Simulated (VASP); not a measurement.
# KCaCl3 (Pm-3m) in VASP: a series of runs

Runs on KCaCl3. Level: PBEsol. Tasks: single point.

All numbers are computed with VASP 6.6.1; they aren't measurements. Logs are shortened: lines on timing, memory, paths and dates and some standing lists are left out, and cuts for length are marked.

### 1 The crystal as given

The structure is cubic, space group Pm-3m (No. 221). Conventional cell: a = 5.169 Å, b = 5.169 Å, c = 5.169 Å, α = 90.00°, β = 90.00°, γ = 90.00°. Around K (site symmetry m-3m) lie 12 Cl at 3.65 Å. Ca (site symmetry m-3m) has 6 Cl at 2.58 Å as nearest neighbours. Cl (site symmetry 4/mmm) has 2 Ca at 2.58 Å as nearest neighbours.

The cell comes from a database or a generator and needn't be the stable form of this composition.

### 2 Single point, PBEsol

Contents of INCAR:

```
SYSTEM = KCaCl3
PREC     = Accurate       ! precision mode
ENCUT    = 520            ! plane-wave cutoff, eV
EDIFF    = 1E-6           ! SCF threshold, eV
ISMEAR   = 0              ! smearing method
SIGMA    = 0.01           ! smearing width, eV
LREAL    = .FALSE.        ! projectors in reciprocal space
LASPH    = .TRUE.         ! aspherical terms in the spheres
NELM     = 100            ! most SCF steps
ALGO     = Normal         ! electronic algorithm
ISIF     = 2              ! what is computed and relaxed
LWAVE    = .FALSE.        ! write WAVECAR
LCHARG   = .TRUE.         ! write CHGCAR
GGA      = PS             ! functional
LELF     = .TRUE.         ! ELF
LVHAR    = .TRUE.       
NBANDS   = 28             ! bands
```

Contents of KPOINTS:

```
regular mesh
0
G
  3 3 3
  0 0 0
```

Contents of POSCAR:

```
KCaCl3
1.0
    5.1685266403      0.0000000000      0.0000000000
    0.0000000000      5.1685266403      0.0000000000
    0.0000000000      0.0000000000      5.1685266403
K Ca Cl
1 1 3
Direct
    0.0000000000      0.0000000000      0.0000000000
    0.5000000000      0.5000000000      0.5000000000
    0.0000000000      0.5000000000      0.5000000000
    0.5000000000      0.0000000000      0.5000000000
    0.5000000000      0.5000000000      0.0000000000
```

Potentials or basis: VASP PAW PBE potentials, release 64 (K_sv, Ca_sv, Cl).

The run is started by

```sh
> cat potpaw_PBE.64/K_sv/POTCAR potpaw_PBE.64/Ca_sv/POTCAR potpaw_PBE.64/Cl/POTCAR > POTCAR
> mpirun -np 1 vasp_std > vasp.out
```

OUTCAR:

```text
SYSTEM = KCaCl3
   PREC = Accurate
   ENCUT = 520
   EDIFF = 1E-6
   ISMEAR = 0
   LREAL = .FALSE.
   LASPH = .TRUE.
   NELM = 100
   ISIF = 2
   GGA = PS

 ion  position               nearest neighbor table
   1  0.000  0.000  0.000-
   2  0.500  0.500  0.500-   3 2.58   4 2.58   5 2.58   5 2.58   4 2.58   3 2.58
   3  0.000  0.500  0.500-   2 2.58   2 2.58
   4  0.500  0.000  0.500-   2 2.58   2 2.58
   5  0.500  0.500  0.000-   2 2.58   2 2.58

  LATTYP: Found a simple cubic cell.
 ALAT       =     5.1685266403

  Lattice vectors:

 A1 = (   5.1685266403,   0.0000000000,   0.0000000000)
 A2 = (   0.0000000000,   5.1685266403,   0.0000000000)
 A3 = (   0.0000000000,   0.0000000000,   5.1685266403)

Analysis of symmetry for initial positions (statically):
=====================================================================
 Subroutine PRICEL returns:
 Original cell was already a primitive cell.

 Routine SETGRP: Setting up the symmetry group for a
 simple cubic supercell.

 Subroutine GETGRP returns: Found 48 space group operations
 (whereof 48 operations were pure point group operations)
 out of a pool of 48 trial point group operations.

The static configuration has the point symmetry O_h .

Analysis of symmetry for dynamics (positions and initial velocities):
=====================================================================
 Subroutine PRICEL returns:
 Original cell was already a primitive cell.

 Routine SETGRP: Setting up the symmetry group for a
 simple cubic supercell.

 Subroutine GETGRP returns: Found 48 space group operations
 (whereof 48 operations were pure point group operations)
 out of a pool of 48 trial point group operations.

The dynamic configuration has the point symmetry O_h .

 Subroutine INISYM returns: Found 48 space group operations
 (whereof 48 operations are pure point group operations),
 and found     1 'primitive' translations

----------------------------------------------------------------------------------------

                                     Primitive cell

  volume of cell :     138.0703

  direct lattice vectors                    reciprocal lattice vectors
     5.168526640  0.000000000  0.000000000     0.193478736  0.000000000  0.000000000
     0.000000000  5.168526640  0.000000000     0.000000000  0.193478736  0.000000000
     0.000000000  0.000000000  5.168526640     0.000000000  0.000000000  0.193478736

  length of vectors
     5.168526640  5.168526640  5.168526640     0.193478736  0.193478736  0.193478736

  position of ions in fractional coordinates (direct lattice)
     0.000000000  0.000000000  0.000000000
     0.500000000  0.500000000  0.500000000
     0.000000000  0.500000000  0.500000000
     0.500000000  0.000000000  0.500000000
     0.500000000  0.500000000  0.000000000

  ion indices of the primitive-cell ions
   primitive index   ion index
                 1           1
                 2           2
                 3           3
                 4           4
                 5           5

----------------------------------------------------------------------------------------

 KPOINTS: regular mesh

Automatic generation of k-mesh.
 Grid dimensions read from file:
 generate k-points for:    3    3    3

 Generating k-lattice:

  Cartesian coordinates                     Fractional coordinates (reciprocal lattice)
     0.064492912  0.000000000  0.000000000     0.333333333  0.000000000  0.000000000
     0.000000000  0.064492912  0.000000000     0.000000000  0.333333333  0.000000000
     0.000000000  0.000000000  0.064492912     0.000000000  0.000000000  0.333333333

  Length of vectors
     0.064492912  0.064492912  0.064492912

  Shift w.r.t. Gamma in fractional coordinates (k-lattice)
     0.000000000  0.000000000  0.000000000

 Subroutine IBZKPT returns following result:
 ===========================================

 Found      4 irreducible k-points:

 Following reciprocal coordinates:
            Coordinates               Weight
  0.000000  0.000000  0.000000      1.000000
  0.333333  0.000000  0.000000      6.000000
  0.333333  0.333333  0.000000     12.000000
  0.333333  0.333333  0.333333      8.000000
   k-points           NKPTS =      4   k-points in BZ     NKDIM =      4   number of bands    NBANDS=     28
   number of dos      NEDOS =    301   number of ions     NIONS =      5
   total plane-waves  NPLWV =  64000
   dimension x,y,z NGX =    40 NGY =   40 NGZ =   40
   dimension x,y,z NGXF=    80 NGYF=   80 NGZF=   80
   ions per type =               1   1   3
   NGX,Y,Z   is equivalent  to a cutoff of  12.87, 12.87, 12.87 a.u.
   NGXF,Y,Z  is equivalent  to a cutoff of  25.73, 25.73, 25.73 a.u.
 SYSTEM =  KCaCl3
   PREC   = accura    normal or accurate (medium, high low for compatibility)
   ISTART =      0    job   : 0-new  1-cont  2-samecut
   ICHARG =      2    charge: 1-file 2-atom 10-const
   ISPIN  =      1    spin polarized calculation?
   LNONCOLLINEAR =      F non collinear calculations
   LSORBIT =      F    spin-orbit coupling
   LASPH  =      T    aspherical Exc in radial PAW
   ENCUT  =  520.0 eV  38.22 Ry    6.18 a.u.   9.61  9.61  9.61*2*pi/ulx,y,z
   NELM   =    100;   NELMIN=  2; NELMDL= -5     # of ELM steps
   EDIFF  = 0.1E-05   stopping-criterion for ELM
   LREAL  =      F    real-space projection
   EDIFFG = 0.1E-04   stopping-criterion for IOM
   NSW    =      0    number of steps for IOM
   IBRION =     -1    ionic relax: 0-MD 1-quasi-New 2-CG
   NFREE  =      0    steps in history (QN), initial steepest desc. (CG)
   ISIF   =      2    stress and relaxation
   ISYM   =      2    0-nonsym 1-usesym 2-fastsym
   POTIM  = 0.5000    time-step for ionic-motion
   TEBEG  =    0.0;   TEEND  =   0.0 temperature during run
   PSTRESS=    0.0 pullay stress
   NELECT =      40.0000    total number of electrons
   NUPDOWN=      -1.0000    fix difference up-down
   EMIN   =  10.00;   EMAX   =-10.00  energy-range for DOS
   EFERMI =   0.00;   METHOD = LEGACY
   ISMEAR =     0;   SIGMA  =   0.01  broadening in eV -4-tet -1-fermi 0-gaus
   EFERMI_NEDOS =   21; number of points for ismear=-14 and -15
   IALGO  =     38    algorithm
   IMIX   =      4    mixing-type and parameters
     AMIX     =   0.40;   BMIX     =  1.00
     AMIX_MAG =   1.60;   BMIX_MAG =  1.00
  volume/ion in A,a.u.               =      27.61       186.35
  Fermi-wavevector in a.u.,A,eV,Ry     =   1.083248  2.047043 15.965446  1.173427
  Thomas-Fermi vector in A             =   2.219310
   LORBIT       =      0    0 simple, 1 ext, 2 COOP (PROOUT), +10 PAW based schemes
   GGA     = PS    functional components
   LHFCALC =     F    Hartree Fock is set to
   AEXX    =    0.0000 exact exchange contribution
   IVDW    =     0    specifies the selected vdW correction
   LEPSILON=     F    determine dielectric tensor
   LRPA    =     F    only Hartree local field effects (RPA)
 non-spin polarized calculation
 Gauss-broadening in eV      SIGMA  =   0.01
  energy-cutoff  :      520.00
  volume of cell :      138.07
 maximum number of plane-waves:      3743
 NGX is ok and might be reduce to    40
   NGX = 19   NGY = 19   NGZ = 19

 number of electron      40.0000013 magnetization

 Free energy of the ion-electron system (eV)
  ---------------------------------------------------
  ext. energy  EPLUGINS =         0.00000000
  ---------------------------------------------------
  free energy    TOTEN  =       -20.13229052 eV

  energy without entropy =      -20.13229052  energy(sigma->0) =      -20.13229052

 E-fermi :  -0.5506     XC(G=0):  -8.2676

 val. band max:       -0.6736364415   @ k =   0.3333   0.3333   0.3333
 cond. band min:       4.4044238106   @ k =   0.0000   0.0000   0.0000
 fundamental gap:      5.0780602521
 Fermi energy:        -0.5505991442

 k-point     1 :       0.0000    0.0000    0.0000
  band No.  band energies     occupation
      1     -37.8788      2.00000
      2     -28.4902      2.00000
      3     -19.1050      2.00000
      4     -19.1050      2.00000
      5     -19.1050      2.00000
      6     -13.6307      2.00000
[... 20 lines left out ...]
     27       6.9360      0.00000
     28       6.9360      0.00000

 k-point     2 :       0.3333    0.0000    0.0000
  band No.  band energies     occupation
      1     -37.8784      2.00000
      2     -28.4899      2.00000
      3     -19.1671      2.00000
      4     -19.1043      2.00000
      5     -19.1043      2.00000
      6     -13.5298      2.00000
[... 20 lines left out ...]
     27       7.3444      0.00000
     28       7.4841      0.00000

 k-point     3 :       0.3333    0.3333    0.0000
  band No.  band energies     occupation
      1     -37.8780      2.00000
      2     -28.4896      2.00000
      3     -19.1665      2.00000
      4     -19.1661      2.00000
      5     -19.1036      2.00000
      6     -13.3866      2.00000
[... 20 lines left out ...]
     27       7.8475      0.00000
     28       8.6424      0.00000

 k-point     4 :       0.3333    0.3333    0.3333
  band No.  band energies     occupation
      1     -37.8776      2.00000
      2     -28.4894      2.00000
      3     -19.1658      2.00000
      4     -19.1653      2.00000
      5     -19.1653      2.00000
      6     -13.1911      2.00000
[... 20 lines left out ...]
     27       7.9735      0.00000
     28       8.6893      0.00000

------------------------ aborting loop because EDIFF is reached ----------------------------------------

  FORCE on cell =-STRESS in cart. coord.  units (eV):
  Direction    XX          YY          ZZ          XY          YZ          ZX
  --------------------------------------------------------------------------------------
  -------------------------------------------------------------------------------------
  Total        2.2612114      2.2612114      2.2612114     -0.0000000      0.0000000      0.0000000
  in kB       26.2392536     26.2392536     26.2392536     -0.0000000      0.0000000      0.0000000
  external PRESSURE =      26.2392536 kB  Pullay stress =       0.0000000 kB

 VOLUME and BASIS-vectors are now :
 -----------------------------------------------------------------------------
  energy-cutoff  :      520.00
  volume of cell :      138.07
      direct lattice vectors                 reciprocal lattice vectors
     5.168526640  0.000000000  0.000000000     0.193478736  0.000000000  0.000000000
     0.000000000  5.168526640  0.000000000     0.000000000  0.193478736  0.000000000
     0.000000000  0.000000000  5.168526640     0.000000000  0.000000000  0.193478736

 POSITION                                       TOTAL-FORCE (eV/Angst)
 -----------------------------------------------------------------------------------
      0.00000      0.00000      0.00000         0.000000      0.000000      0.000000
      2.58426      2.58426      2.58426         0.000000      0.000000      0.000000
      0.00000      2.58426      2.58426         0.000000      0.000000      0.000000
      2.58426      0.00000      2.58426         0.000000      0.000000      0.000000
      2.58426      2.58426      0.00000         0.000000      0.000000      0.000000
 -----------------------------------------------------------------------------------
    total drift:                                0.000000      0.000000     -0.000000

  FREE ENERGIE OF THE ION-ELECTRON SYSTEM (eV)
  ---------------------------------------------------
  free  energy   TOTEN  =       -20.1322905183 eV

  energy  without entropy=      -20.1322905183  energy(sigma->0) =      -20.13229052
```

Wall time 33 s (1 thread of Intel Xeon 8259CL, shared host); peak memory 0.21 GiB.

What came out:

- Free energy: -20.1323 eV
- Pressure: 2.6 GPa
- Band gap on the k mesh: 5.08 eV, indirect (least direct gap 5.17 eV)

Caveat: the PAW data sets were made with another functional, which shifts forces and pressure a little; an odd mesh through Γ misses points on the zone boundary, where band edges often lie.

(Continued in part 2 of 2.)
